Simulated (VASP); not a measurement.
# NaAg2 (R-3m) in VASP: single point with r2SCAN

Aim: the single point of NaAg2 with r2SCAN.

All numbers are computed with VASP 6.6.1; they aren't measurements. Logs are shortened: lines on timing, memory, paths and dates and some standing lists are left out, and cuts for length are marked.

**1. The cell of the first run**

It takes space group R-3m (No. 166, trigonal). Conventional cell: a = 5.511 Å, b = 5.511 Å, c = 14.162 Å, α = 90.00°, β = 90.00°, γ = 120.00°. Within 3.8 Å of Ag (site symmetry -3m) lie 6 Ag at 2.85 Å and 6 Na at 3.24 Å. Ag (site symmetry 2/m) has 6 Ag at 2.76 to 2.85 Å and 6 Na at 3.28 to 3.35 Å within 3.6 Å. Within 4.3 Å of Na (site symmetry 3m) lie 12 Ag at 3.24 to 3.35 Å and 4 Na at 3.39 to 3.54 Å.

**2. Single point, r2SCAN**

Contents of POSCAR:

```
NaAg2
1.0
    0.1276090316      4.0243342207      4.0243342207
    4.0243342207      0.1276090316      4.0243342207
    4.0243342207      4.0243342207      0.1276090316
Ag Na
4 2
Direct
    0.6250000000      0.6250000000      0.6250000000
    0.1250000000      0.6250000000      0.6250000000
    0.6250000000      0.6250000000      0.1250000000
    0.6250000000      0.1250000000      0.6250000000
   -0.0000784498     -0.0000784498     -0.0000784498
    0.2500784498      0.2500784498      0.2500784498
```

Contents of INCAR.step1:

```
SYSTEM = NaAg2
ALGO = Normal
EDIFF = 1E-4
ENCUT = 520
GGA = PE
ISMEAR = -1
ISYM = 0
LASPH = .TRUE.
LCHARG = .FALSE.
LREAL = .FALSE.
LWAVE = .TRUE.
NBANDS = 38
NELM = 60
PREC = Accurate
SIGMA = 0.1
```

Contents of INCAR.step2:

```
SYSTEM = NaAg2
ALGO = Normal
EDIFF = 1E-6
ENCUT = 520
ISIF = 2
ISMEAR = -1
ISTART = 1
ISYM = 0
LASPH = .TRUE.
LCHARG = .FALSE.
LMIXTAU = .TRUE.
LREAL = .FALSE.
LWAVE = .FALSE.
METAGGA = R2SCAN
NBANDS = 38
NELM = 60
PREC = Accurate
SIGMA = 0.1
```

Contents of KPOINTS:

```
Automatic mesh
0
Gamma
  4 4 4
  0.5 0.5 0.5
```

Potentials or basis: VASP PAW PBE potentials, release 64 (Ag, Na_pv).

Command:

```console
cat potpaw_PBE.64/Ag/POTCAR potpaw_PBE.64/Na_pv/POTCAR > POTCAR
cp INCAR.step1 INCAR
mpirun -np 1 vasp_std > vasp.out
cp INCAR.step2 INCAR
mpirun -np 1 vasp_std > vasp.out
```

OUTCAR:

```text
SYSTEM = NaAg2
   EDIFF = 1E-6
   ENCUT = 520
   ISIF = 2
   ISMEAR = -1
   ISTART = 1
   ISYM = 0
   LASPH = .TRUE.
   LREAL = .FALSE.
   METAGGA = R2SCAN
   NELM = 60
   PREC = Accurate

 ion  position               nearest neighbor table
   1  0.625  0.625  0.625-   2 2.85   3 2.85   4 2.85   3 2.85   4 2.85   2 2.85
   2  0.125  0.625  0.625-   3 2.76   4 2.76   3 2.76   4 2.76   1 2.85   1 2.85
   3  0.625  0.625  0.125-   2 2.76   4 2.76   4 2.76   2 2.76   1 2.85   1 2.85
   4  0.625  0.125  0.625-   3 2.76   2 2.76   3 2.76   2 2.76   1 2.85   1 2.85
   5  1.000  1.000  1.000-
   6  0.250  0.250  0.250-

IMPORTANT INFORMATION: All symmetrisations will be switched off!
NOSYMM: (Re-)initialisation of all symmetry stuff for point group C_1.

----------------------------------------------------------------------------------------

                                     Primitive cell

  volume of cell :     124.1524

  direct lattice vectors                    reciprocal lattice vectors
     0.127609032  4.024334221  4.024334221    -0.130315480  0.126310264  0.126310264
     4.024334221  0.127609032  4.024334221     0.126310264 -0.130315480  0.126310264
     4.024334221  4.024334221  0.127609032     0.126310264  0.126310264 -0.130315480

  length of vectors
     5.692698473  5.692698473  5.692698473     0.221112392  0.221112392  0.221112392

  position of ions in fractional coordinates (direct lattice)
     0.625000000  0.625000000  0.625000000
     0.125000000  0.625000000  0.625000000
     0.625000000  0.625000000  0.125000000
     0.625000000  0.125000000  0.625000000
     0.999921550  0.999921550  0.999921550
     0.250078450  0.250078450  0.250078450

  ion indices of the primitive-cell ions
   primitive index   ion index
                 1           1
                 2           2
                 3           3
                 4           4
                 5           5
                 6           6

----------------------------------------------------------------------------------------

 KPOINTS: Automatic mesh

Automatic generation of k-mesh.
 Grid dimensions read from file:
 generate k-points for:    4    4    4

 Generating k-lattice:

  Cartesian coordinates                     Fractional coordinates (reciprocal lattice)
    -0.032578870  0.031577566  0.031577566     0.250000000 -0.000000000 -0.000000000
     0.031577566 -0.032578870  0.031577566    -0.000000000  0.250000000 -0.000000000
     0.031577566  0.031577566 -0.032578870    -0.000000000 -0.000000000  0.250000000

  Length of vectors
     0.055278098  0.055278098  0.055278098

  Shift w.r.t. Gamma in fractional coordinates (k-lattice)
     0.500000000  0.500000000  0.500000000

 Subroutine IBZKPT returns following result:
 ===========================================

 Found     32 irreducible k-points:

 Following reciprocal coordinates:
            Coordinates               Weight
  0.125000  0.125000  0.125000      2.000000
  0.375000  0.125000  0.125000      2.000000
  0.125000  0.375000  0.125000      2.000000
  0.125000  0.125000  0.375000      2.000000
 -0.375000  0.125000  0.125000      2.000000
  0.125000 -0.375000  0.125000      2.000000
[... 16 lines left out ...]
 -0.375000  0.125000 -0.125000      2.000000
  0.375000  0.125000 -0.125000      2.000000
 [... further k-points ...]
   k-points           NKPTS =     32   k-points in BZ     NKDIM =     32   number of bands    NBANDS=     38
   number of dos      NEDOS =    301   number of ions     NIONS =      6
   total plane-waves  NPLWV =  74088
   dimension x,y,z NGX =    42 NGY =   42 NGZ =   42
   dimension x,y,z NGXF=    84 NGYF=   84 NGZF=   84
   ions per type =               4   2
   NGX,Y,Z   is equivalent  to a cutoff of  12.27, 12.27, 12.27 a.u.
   NGXF,Y,Z  is equivalent  to a cutoff of  24.53, 24.53, 24.53 a.u.
 SYSTEM =  NaAg2
   PREC   = accura    normal or accurate (medium, high low for compatibility)
   ISTART =      1    job   : 0-new  1-cont  2-samecut
   ICHARG =      0    charge: 1-file 2-atom 10-const
   ISPIN  =      1    spin polarized calculation?
   LNONCOLLINEAR =      F non collinear calculations
   LSORBIT =      F    spin-orbit coupling
   LASPH  =      T    aspherical Exc in radial PAW
   ENCUT  =  520.0 eV  38.22 Ry    6.18 a.u.  10.58 10.58 10.58*2*pi/ulx,y,z
   NELM   =     60;   NELMIN=  2; NELMDL=  0     # of ELM steps
   EDIFF  = 0.1E-05   stopping-criterion for ELM
   LREAL  =      F    real-space projection
   EDIFFG = 0.1E-04   stopping-criterion for IOM
   NSW    =      0    number of steps for IOM
   IBRION =     -1    ionic relax: 0-MD 1-quasi-New 2-CG
   NFREE  =      0    steps in history (QN), initial steepest desc. (CG)
   ISIF   =      2    stress and relaxation
   ISYM   =      0    0-nonsym 1-usesym 2-fastsym
   POTIM  = 0.5000    time-step for ionic-motion
   TEBEG  =    0.0;   TEEND  =   0.0 temperature during run
   PSTRESS=    0.0 pullay stress
   NELECT =      58.0000    total number of electrons
   NUPDOWN=      -1.0000    fix difference up-down
   EMIN   =  10.00;   EMAX   =-10.00  energy-range for DOS
   EFERMI =   0.00;   METHOD = LEGACY
   ISMEAR =    -1;   SIGMA  =   0.10  broadening in eV -4-tet -1-fermi 0-gaus
   EFERMI_NEDOS =   21; number of points for ismear=-14 and -15
   IALGO  =     38    algorithm
   IMIX   =      4    mixing-type and parameters
     AMIX     =   0.40;   BMIX     =  1.00
     AMIX_MAG =   1.60;   BMIX_MAG =  1.00
  volume/ion in A,a.u.               =      20.69       139.64
  Fermi-wavevector in a.u.,A,eV,Ry     =   1.270279  2.400479 21.954478  1.613609
  Thomas-Fermi vector in A             =   2.403275
   LORBIT       =      0    0 simple, 1 ext, 2 COOP (PROOUT), +10 PAW based schemes
   METAGGA = R2SCAN    functional components
   LHFCALC =     F    Hartree Fock is set to
   AEXX    =    0.0000 exact exchange contribution
   IVDW    =     0    specifies the selected vdW correction
   LEPSILON=     F    determine dielectric tensor
   LRPA    =     F    only Hartree local field effects (RPA)
 non-spin polarized calculation
  energy-cutoff  :      520.00
  volume of cell :      124.15
 maximum number of plane-waves:      3358
 NGX is ok and might be reduce to    42
   NGX = 21   NGY = 21   NGZ = 21

 number of electron      58.0000017 magnetization

 Free energy of the ion-electron system (eV)
  ---------------------------------------------------
  ext. energy  EPLUGINS =         0.00000000
  ---------------------------------------------------
  free energy    TOTEN  =       -93.10055664 eV

  energy without entropy =      -93.07339590  energy(sigma->0) =      -93.08697627

 E-fermi :   4.8851     XC(G=0): -10.6437

 val. band max:        4.7938655971   @ k =  -0.3750   0.1250   0.1250
 cond. band min:       5.2318649446   @ k =  -0.1250  -0.3750   0.1250
 fundamental gap:      0.4379993475
 Fermi energy:         4.8851233872

 k-point     1 :       0.1250    0.1250    0.1250
  band No.  band energies     occupation
      1     -20.4604      2.00000
      2     -20.4604      2.00000
      3     -20.4455      2.00000
      4     -20.4351      2.00000
      5     -20.4351      2.00000
      6     -20.4288      2.00000
[... 30 lines left out ...]
     37      10.9585      0.00000
     38      11.7061      0.00000

 k-point     2 :       0.3750    0.1250    0.1250
  band No.  band energies     occupation
      1     -20.4617      2.00000
      2     -20.4605      2.00000
      3     -20.4475      2.00000
      4     -20.4349      2.00000
      5     -20.4338      2.00000
      6     -20.4273      2.00000
[... 30 lines left out ...]
     37      12.0429      0.00000
     38      13.2094      0.00000

 k-point     3 :       0.1250    0.3750    0.1250
  band No.  band energies     occupation
      1     -20.4617      2.00000
      2     -20.4605      2.00000
      3     -20.4475      2.00000
      4     -20.4349      2.00000
      5     -20.4338      2.00000
      6     -20.4273      2.00000
[... 30 lines left out ...]
     37      12.0429      0.00000
     38      13.2094      0.00000

 k-point     4 :       0.1250    0.1250    0.3750
  band No.  band energies     occupation
      1     -20.4617      2.00000
      2     -20.4605      2.00000
      3     -20.4475      2.00000
      4     -20.4349      2.00000
      5     -20.4338      2.00000
      6     -20.4273      2.00000
[... 30 lines left out ...]
     37      12.0429      0.00000
     38      13.2094      0.00000
[... 703 lines left out ...]
      4     -20.4361      2.00000
      5     -20.4313      2.00000
      6     -20.4262      2.00000
[... 30 lines left out ...]
     37      12.3450      0.00000
     38      13.5174      0.00000

 k-point    23 :      -0.3750    0.1250   -0.1250
  band No.  band energies     occupation
      1     -20.4646      2.00000
      2     -20.4561      2.00000
      3     -20.4517      2.00000
      4     -20.4361      2.00000
      5     -20.4313      2.00000
      6     -20.4262      2.00000
[... 30 lines left out ...]
     37      12.3450      0.00000
     38      13.5174      0.00000

 k-point    24 :       0.3750    0.1250   -0.1250
  band No.  band energies     occupation
      1     -20.4646      2.00000
      2     -20.4561      2.00000
      3     -20.4517      2.00000
      4     -20.4361      2.00000
      5     -20.4313      2.00000
      6     -20.4262      2.00000
[... 30 lines left out ...]
     37      12.3450      0.00000
     38      13.5174      0.00000

 [... further k-points ...]

------------------------ aborting loop because EDIFF is reached ----------------------------------------

  FORCE on cell =-STRESS in cart. coord.  units (eV):
  Direction    XX          YY          ZZ          XY          YZ          ZX
  --------------------------------------------------------------------------------------
  -------------------------------------------------------------------------------------
  Total        0.0029892      0.0029890      0.0029891     -0.0005274     -0.0005276     -0.0005273
  in kB        0.0385748      0.0385734      0.0385737     -0.0068067     -0.0068081     -0.0068050
  external PRESSURE =       0.0385740 kB  Pullay stress =       0.0000000 kB

 VOLUME and BASIS-vectors are now :
 -----------------------------------------------------------------------------
  energy-cutoff  :      520.00
  volume of cell :      124.15
      direct lattice vectors                 reciprocal lattice vectors
     0.127609032  4.024334221  4.024334221    -0.130315480  0.126310264  0.126310264
     4.024334221  0.127609032  4.024334221     0.126310264 -0.130315480  0.126310264
     4.024334221  4.024334221  0.127609032     0.126310264  0.126310264 -0.130315480

 POSITION                                       TOTAL-FORCE (eV/Angst)
 -----------------------------------------------------------------------------------
      5.11017      5.11017      5.11017        -0.000000      0.000000      0.000000
      5.04637      3.09801      3.09801        -0.000000      0.000000      0.000000
      3.09801      3.09801      5.04637         0.000000     -0.000000     -0.000000
      3.09801      5.04637      3.09801         0.000000     -0.000000      0.000000
      8.17564      8.17564      8.17564         0.011668      0.011667      0.011667
      2.04471      2.04471      2.04471        -0.011668     -0.011667     -0.011667
 -----------------------------------------------------------------------------------
    total drift:                                0.000000     -0.000000     -0.000000

  FREE ENERGIE OF THE ION-ELECTRON SYSTEM (eV)
  ---------------------------------------------------
  free  energy   TOTEN  =       -93.1005566420 eV

  energy  without entropy=      -93.0733959039  energy(sigma->0) =      -93.08697627
```

It took 9 min on 1 thread of Intel Xeon Platinum 8259CL at 2.50GHz (Skylake/Cascade Lake), shared host; peak memory 0.34 GiB.

What came out:

```yaml
Free_energy: -93.1006 eV
Pressure: 0.0 GPa
Largest_force: 0.020 eV/Å
Band_gap_on_the_k_mesh: zero (bands 29 and 30 overlap by 1.52 eV)
```

Forces in eV/Å, atoms in the order of the input:
```
Ag   0.000  0.000  0.000
Ag   0.000  0.000  0.000
Ag   0.000  0.000  0.000
Ag   0.000  0.000  0.000
Na   0.012  0.012  0.012
Na  -0.012 -0.012 -0.012
```

Caveat: the PAW data sets were made with another functional, which shifts forces and pressure a little.
